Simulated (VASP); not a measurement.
# Li3Ca (Fm-3m) in VASP: a series of runs

One crystal, Li3Ca, is run at these levels: PBEsol, BLYP, LDA; tasks: single point.

Program: VASP 6.6.1. These are calculated values, not measurements. Logs are shortened: lines on timing, memory, paths and dates and some standing lists are left out, and cuts for length are marked.

## (1) The structure

It takes space group Fm-3m (No. 225, cubic). The conventional cell has a = 7.534 Å, b = 7.534 Å, c = 7.534 Å, α = 90.00°, β = 90.00°, γ = 90.00°. Li (site symmetry -43m) is surrounded by 4 Ca at 3.26 Å and 4 Li at 3.26 Å. Li (site symmetry m-3m) is surrounded by 8 Li at 3.26 Å. Ca (site symmetry m-3m) is surrounded by 8 Li at 3.26 Å.

The cell comes from a database or a generator and needn't be the stable form of this composition.

## (2) Single point, PBEsol

Input file INCAR:

```
SYSTEM = Li3Ca
PREC     = Accurate       ! precision mode
ENCUT    = 520            ! plane-wave cutoff, eV
EDIFF    = 1E-6           ! SCF threshold, eV
ISMEAR   = -1             ! smearing method
SIGMA    = 0.1            ! smearing width, eV
LREAL    = .FALSE.        ! projectors in reciprocal space
LASPH    = .TRUE.         ! aspherical terms in the spheres
NELM     = 80             ! most SCF steps
ALGO     = Normal         ! electronic algorithm
ISIF     = 2              ! what is computed and relaxed
LWAVE    = .FALSE.        ! write WAVECAR
LCHARG   = .FALSE.        ! write CHGCAR
GGA      = PS             ! functional
NBANDS   = 18             ! bands
```

Input file KPOINTS:

```
Automatic mesh
0
G
  3 3 3
  0 0 0
```

Input file POSCAR:

```
Li3Ca
1.0
    0.0000000000      3.7668695000      3.7668695000
    3.7668695000      0.0000000000      3.7668695000
    3.7668695000      3.7668695000      0.0000000000
Li Ca
3 1
Direct
    0.7500000000      0.7500000000      0.7500000000
    0.2500000000      0.2500000000      0.2500000000
    0.0000000000      0.0000000000      0.0000000000
    0.5000000000      0.5000000000      0.5000000000
```

Potentials or basis: VASP PAW PBE potentials, release 64 (Li_sv, Ca_sv).

Command:

```console
$ cat potpaw_PBE.64/Li_sv/POTCAR potpaw_PBE.64/Ca_sv/POTCAR > POTCAR
$ mpirun -np 1 vasp_std > vasp.out
```

OUTCAR:

```text
SYSTEM = Li3Ca
   PREC = Accurate
   ENCUT = 520
   EDIFF = 1E-6
   ISMEAR = -1
   LREAL = .FALSE.
   LASPH = .TRUE.
   NELM = 80
   ISIF = 2
   GGA = PS

 ion  position               nearest neighbor table
   1  0.750  0.750  0.750-
   2  0.250  0.250  0.250-
   3  0.000  0.000  0.000-
   4  0.500  0.500  0.500-

  LATTYP: Found a face centered cubic cell.
 ALAT       =     7.5337390000

  Lattice vectors:

 A1 = (   0.0000000000,   3.7668695000,   3.7668695000)
 A2 = (   3.7668695000,   0.0000000000,   3.7668695000)
 A3 = (   3.7668695000,   3.7668695000,   0.0000000000)

Analysis of symmetry for initial positions (statically):
=====================================================================
 Subroutine PRICEL returns:
 Original cell was already a primitive cell.

 Routine SETGRP: Setting up the symmetry group for a
 face centered cubic supercell.

 Subroutine GETGRP returns: Found 48 space group operations
 (whereof 48 operations were pure point group operations)
 out of a pool of 48 trial point group operations.

The static configuration has the point symmetry O_h .

Analysis of symmetry for dynamics (positions and initial velocities):
=====================================================================
 Subroutine PRICEL returns:
 Original cell was already a primitive cell.

 Routine SETGRP: Setting up the symmetry group for a
 face centered cubic supercell.

 Subroutine GETGRP returns: Found 48 space group operations
 (whereof 48 operations were pure point group operations)
 out of a pool of 48 trial point group operations.

The dynamic configuration has the point symmetry O_h .

 Subroutine INISYM returns: Found 48 space group operations
 (whereof 48 operations are pure point group operations),
 and found     1 'primitive' translations

----------------------------------------------------------------------------------------

                                     Primitive cell

  volume of cell :     106.8985

[... 62 lines left out ...]
   PREC   = accura    normal or accurate (medium, high low for compatibility)
   ISTART =      0    job   : 0-new  1-cont  2-samecut
   ICHARG =      2    charge: 1-file 2-atom 10-const
   ISPIN  =      1    spin polarized calculation?
   LNONCOLLINEAR =      F non collinear calculations
   LSORBIT =      F    spin-orbit coupling
   LASPH  =      T    aspherical Exc in radial PAW
   ENCUT  =  520.0 eV  38.22 Ry    6.18 a.u.   9.90  9.90  9.90*2*pi/ulx,y,z
   NELM   =     80;   NELMIN=  2; NELMDL= -5     # of ELM steps
   EDIFF  = 0.1E-05   stopping-criterion for ELM
   LREAL  =      F    real-space projection
   EDIFFG = 0.1E-04   stopping-criterion for IOM
   NSW    =      0    number of steps for IOM
   IBRION =     -1    ionic relax: 0-MD 1-quasi-New 2-CG
   NFREE  =      0    steps in history (QN), initial steepest desc. (CG)
   ISIF   =      2    stress and relaxation
   ISYM   =      2    0-nonsym 1-usesym 2-fastsym
   POTIM  = 0.5000    time-step for ionic-motion
   TEBEG  =    0.0;   TEEND  =   0.0 temperature during run
   PSTRESS=    0.0 pullay stress
   NELECT =      19.0000    total number of electrons
   NUPDOWN=      -1.0000    fix difference up-down
   EMIN   =  10.00;   EMAX   =-10.00  energy-range for DOS
   EFERMI =   0.00;   METHOD = LEGACY
   ISMEAR =    -1;   SIGMA  =   0.10  broadening in eV -4-tet -1-fermi 0-gaus
   EFERMI_NEDOS =   21; number of points for ismear=-14 and -15
   IALGO  =     38    algorithm
   IMIX   =      4    mixing-type and parameters
     AMIX     =   0.40;   BMIX     =  1.00
     AMIX_MAG =   1.60;   BMIX_MAG =  1.00
  volume/ion in A,a.u.               =      26.72       180.35
  Fermi-wavevector in a.u.,A,eV,Ry     =   0.920454  1.739406 11.527342  0.847236
  Thomas-Fermi vector in A             =   2.045761
   LORBIT       =      0    0 simple, 1 ext, 2 COOP (PROOUT), +10 PAW based schemes
   GGA     = PS    functional components
   LHFCALC =     F    Hartree Fock is set to
   AEXX    =    0.0000 exact exchange contribution
   IVDW    =     0    specifies the selected vdW correction
   LEPSILON=     F    determine dielectric tensor
   LRPA    =     F    only Hartree local field effects (RPA)
 non-spin polarized calculation
  energy-cutoff  :      520.00
  volume of cell :      106.90
 maximum number of plane-waves:      2899
   NGX = 19   NGY = 19   NGZ = 19

 number of electron      19.0000006 magnetization

 Free energy of the ion-electron system (eV)
  ---------------------------------------------------
  ext. energy  EPLUGINS =         0.00000000
  ---------------------------------------------------
  free energy    TOTEN  =        -7.99304016 eV

  energy without entropy =       -7.90232461  energy(sigma->0) =       -7.94768238

 E-fermi :   1.2219     XC(G=0):  -7.2414

 val. band max:        1.0352094612   @ k =   0.3333   0.3333   0.0000
 cond. band min:       1.3600879018   @ k =   0.3333   0.3333   0.0000
 fundamental gap:      0.3248784406
 Fermi energy:         1.2219152582

 k-point     1 :       0.0000    0.0000    0.0000
  band No.  band energies     occupation
      1     -45.0573      2.00000
      2     -45.0559      2.00000
      3     -44.7602      2.00000
      4     -40.9944      2.00000
      5     -22.0567      2.00000
      6     -22.0567      2.00000
[... 61 lines left out ...]
      5     -22.0595      2.00000
      6     -22.0594      2.00000
[... 10 lines left out ...]
     17       6.0405      0.00000
     18       7.0122      0.00000

------------------------ aborting loop because EDIFF is reached ----------------------------------------

  FORCE on cell =-STRESS in cart. coord.  units (eV):
  Direction    XX          YY          ZZ          XY          YZ          ZX
  --------------------------------------------------------------------------------------
  -------------------------------------------------------------------------------------
  Total       -0.3970314     -0.3970314     -0.3970314     -0.0000000      0.0000000     -0.0000000
  in kB       -5.9506405     -5.9506405     -5.9506405     -0.0000000      0.0000000     -0.0000000
  external PRESSURE =      -5.9506405 kB  Pullay stress =       0.0000000 kB

 VOLUME and BASIS-vectors are now :
 -----------------------------------------------------------------------------
  energy-cutoff  :      520.00
  volume of cell :      106.90
      direct lattice vectors                 reciprocal lattice vectors
     0.000000000  3.766869500  3.766869500    -0.132736215  0.132736215  0.132736215
     3.766869500  0.000000000  3.766869500     0.132736215 -0.132736215  0.132736215
     3.766869500  3.766869500  0.000000000     0.132736215  0.132736215 -0.132736215

 POSITION                                       TOTAL-FORCE (eV/Angst)
 -----------------------------------------------------------------------------------
      5.65030      5.65030      5.65030         0.000000      0.000000      0.000000
      1.88343      1.88343      1.88343        -0.000000     -0.000000     -0.000000
      0.00000      0.00000      0.00000         0.000000     -0.000000      0.000000
      3.76687      3.76687      3.76687         0.000000     -0.000000      0.000000
 -----------------------------------------------------------------------------------
    total drift:                               -0.000000     -0.000000      0.000000

  FREE ENERGIE OF THE ION-ELECTRON SYSTEM (eV)
  ---------------------------------------------------
  free  energy   TOTEN  =        -7.9930401596 eV

  energy  without entropy=       -7.9023246055  energy(sigma->0) =       -7.94768238
```

OSZICAR:

```text
N       E                     dE             d eps       ncg     rms          rms(c)
DAV:   1     0.121859386931E+03    0.12186E+03   -0.80570E+03   144   0.955E+02
DAV:   2     0.654933599377E+01   -0.11531E+03   -0.11329E+03   150   0.264E+02
DAV:   3    -0.693385763401E+01   -0.13483E+02   -0.13374E+02   252   0.550E+01
DAV:   4    -0.795749228709E+01   -0.10236E+01   -0.10199E+01   224   0.218E+01
DAV:   5    -0.803440994233E+01   -0.76918E-01   -0.76912E-01   222   0.402E+00    0.275E+00
DAV:   6    -0.800899243932E+01    0.25418E-01   -0.25655E-02   184   0.129E+00    0.158E+00
DAV:   7    -0.799272974011E+01    0.16263E-01   -0.47141E-02   228   0.129E+00    0.191E-01
DAV:   8    -0.799322340512E+01   -0.49367E-03   -0.40273E-03   180   0.480E-01    0.164E-01
DAV:   9    -0.799305745204E+01    0.16595E-03   -0.42614E-04   200   0.118E-01    0.408E-02
DAV:  10    -0.799303975834E+01    0.17694E-04   -0.10758E-04   198   0.732E-02    0.824E-03
DAV:  11    -0.799304015955E+01   -0.40121E-06   -0.86143E-06   232   0.141E-02
   1 F= -.79930402E+01 E0= -.79476824E+01  d E =-.907156E-01
```

stdout:

```text
POSCAR found type information on POSCAR LiCa
 POSCAR found :  2 types and       4 ions
 scaLAPACK will be used
 -----------------------------------------------------------------------------
|                                                                             |
|                                                                             |
|     You enforced a specific xc type in the INCAR file but a different       |
|     I HOPE YOU KNOW WHAT YOU ARE DOING!                                     |
|                                                                             |
 -----------------------------------------------------------------------------

 LDA part: xc-table for (Slater+PW92), standard interpolation
 POSCAR, INCAR and KPOINTS ok, starting setup
 FFT: planning ... GRIDC
 FFT: planning ... GRID_SOFT
 FFT: planning ... GRID
 WAVECAR not read
 entering main loop
```

Run time: 9.7 s. Hardware: 1 thread of AMD EPYC 7R43 (Zen 3), shared host; peak memory 0.19 GiB.

What came out:

```
Free energy            : -7.9930 eV
Band gap on the k mesh : none (metal or under the smearing width)
```

Caveat: the k mesh is coarse (spacing up to 0.48 Å⁻¹), so the values aren't converged; the cutoff is under 1.25 times the usual one of these potentials, so pressure, stress and relaxed cells hold a basis-set (Pulay) error; the PAW data sets were made with another functional, which shifts forces and pressure a little.

## (3) Single point, BLYP

Input file INCAR:

```
PREC = Accurate ; ENCUT = 520
EDIFF = 1E-7 ; ISMEAR = -1
SIGMA = 0.1 ; LREAL = F
LASPH = T ; NELM = 100
ALGO = Normal ; ISIF = 2
LWAVE = F ; LCHARG = T
GGA = B5 ; ALDAX = 1.0
AGGAX = 1.0 ; AGGAC = 1.0
ALDAC = 0.0 ; LELF = T
LVHAR = T ; NBANDS = 18
```

Input file KPOINTS:

```
regular mesh
0
Gamma
  3 3 3
```

POSCAR is that of step 2.

Potentials or basis: VASP PAW PBE potentials, release 64 (Li_sv, Ca_sv).

Command:

```console
$ cat potpaw_PBE.64/Li_sv/POTCAR potpaw_PBE.64/Ca_sv/POTCAR > POTCAR
$ mpirun -np 1 vasp_std > vasp.out
```

It took 37 s on 1 thread of AMD EPYC 7R43 (Zen 3), shared host; peak memory 0.19 GiB.

The run converged. Its results:

```
Free energy            : -5.9025 eV
Band gap on the k mesh : none (metal or under the smearing width)
```

Levels at points of the mesh, in eV from the Fermi level:
| k point | band 6 | band 7 | band 8 | band 9 | band 10 | band 11 | band 12 | band 13 |
| --- | --- | --- | --- | --- | --- | --- | --- | --- |
| (0.00, 0.00, 0.00) | -23.45 | -23.45 | -3.85 | 0.52 | 0.52 | 0.52 | 1.85 | 1.85 |

Caveat: the k mesh is coarse (spacing up to 0.48 Å⁻¹), so the values aren't converged; the cutoff is under 1.25 times the usual one of these potentials, so pressure, stress and relaxed cells hold a basis-set (Pulay) error; the PAW data sets were made with another functional, which shifts forces and pressure a little.

## (4) Single point, LDA

Input file INCAR:

```
SYSTEM = Li3Ca
PREC = Accurate
ENCUT = 520
EDIFF = 1E-6
ISMEAR = -1
SIGMA = 0.1
LREAL = .False.
LASPH = .True.
NELM = 60
ALGO = Normal
ISIF = 2
LWAVE = .False.
LCHARG = .False.
GGA = CA
NBANDS = 18
```

Input file KPOINTS:

```
Automatic mesh
0
Gamma
  3 3 3
  0 0 0
```

POSCAR is that of step 3.

Potentials or basis: VASP PAW LDA potentials, release 64 (Li_sv, Ca_sv).

Command:

```console
$ cat potpaw_LDA.64/Li_sv/POTCAR potpaw_LDA.64/Ca_sv/POTCAR > POTCAR
$ mpirun -np 1 vasp_std > vasp.out
```

It took 8.4 s on 1 thread of AMD EPYC 7R43 (Zen 3), shared host; peak memory 0.15 GiB.

Results (log left out):

```yaml
Free_energy: -8.2450 eV
Band_gap_on_the_k_mesh: none (metal or under the smearing width)
```

Levels at points of the mesh, in eV from the Fermi level:
```
           k point  band 5  band 6  band 7  band 8  band 9  band 10  band 11  band 12  band 13  band 14
(0.00, 0.00, 0.00)  -23.19  -23.19  -23.19   -3.85    0.54     0.54     0.54     1.90     1.90     2.94
```

Caveat: the k mesh is coarse (spacing up to 0.48 Å⁻¹), so the values aren't converged; the cutoff is under 1.25 times the usual one of these potentials, so pressure, stress and relaxed cells hold a basis-set (Pulay) error.

## (5) Summary

| level | potentials or basis | gap on the mesh (eV) |
| --- | --- | --- |
| PBEsol | VASP PAW PBE potentials, release 64 (Li_sv, Ca_sv) | none |
| BLYP | VASP PAW PBE potentials, release 64 (Li_sv, Ca_sv) | none |
| LDA | VASP PAW LDA potentials, release 64 (Li_sv, Ca_sv) | none |

Alike in all rows: task single point; no spin polarisation; cell as given; k mesh 3 × 3 × 3; cutoff (eV) 520; smearing fermi-dirac 0.1 eV; the mesh is coarse, so values aren't converged.

Caveats: all runs use coarse meshes; the cutoff is under 1.25 times the usual one of these potentials, so pressure, stress and relaxed cells hold a basis-set (Pulay) error; the PAW data sets were made with another functional, which shifts forces and pressure a little (some runs).

Total energies depend on the potentials used, so only differences within one code and one set of settings carry meaning.
